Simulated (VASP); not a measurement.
# Results of a VASP single-point calculation on Ca₂AsI (strained measured structure)

POSCAR

```
Ca As I
 1.0000000000000000
     2.1329596086824969    1.2314648042267722    7.2575045736028283
    -2.1329596086824969    1.2314648042267722    7.2575045736028283
     0.0000000000000000   -2.4629296085035435    7.2575045735943444
 Ca  As  I
   2   1   1
Cartesian
  0.0000000000000000 -0.0000000000116417  5.0694730966426587
  0.0000000000000001 -0.0000000000383571 16.7030406241573424
 -0.0000000000000001 -0.0000000000249995 10.8862568603999996
  0.0000000000000000 -0.0000000000000000 -0.0000000000000000
```

| Property | Result |
| --- | --- |
| gap between bands v and c | 1.27 eV |
| least direct gap | 1.62 eV |
| largest force | 0.04 eV/Å |

Band v is the last that the valence electrons fill when counted band by band, and c is the next. Levels in eV from the top of v:

```tsv
point	v−1	v	c	c+1
Γ	0.00	0.00	2.39	2.92
T	-0.21	-0.21	2.40	3.29
H_2	-1.38	-0.59	2.73	2.81
H_0	-1.38	-0.59	2.73	2.81
L	-0.92	-0.35	2.09	2.82
S_0	-1.45	-0.60	2.68	3.06
S_2	-1.45	-0.60	2.68	3.06
F	-0.56	-0.34	1.27	2.82
```

Question: Which of these levels of theory gave these results?
A. r²SCAN
B. HSE06
C. PBEsol
D. PBE with spin–orbit coupling
E. LDA
F. PBE
G. PBE0

Answer: F.

The INCAR was:

```
LCHARG = .TRUE.
ENCUT = 520
LWAVE = .FALSE.
ISIF = 2
ISMEAR = -1
NELM = 120
LASPH = .TRUE.
NBANDS = 24
LELF = .TRUE.
LREAL = .FALSE.
PREC = Accurate
NSW = 0
SIGMA = 0.02
GGA = PE
IBRION = -1
EDIFF = 1E-7
```

Cost: the PBE single point behind this (4 atoms in its input) needed 9 min of wall time on one MPI rank of Intel Xeon Platinum 8488C. The command was `mpirun -np 1 vasp_std`. The host was shared with other jobs.
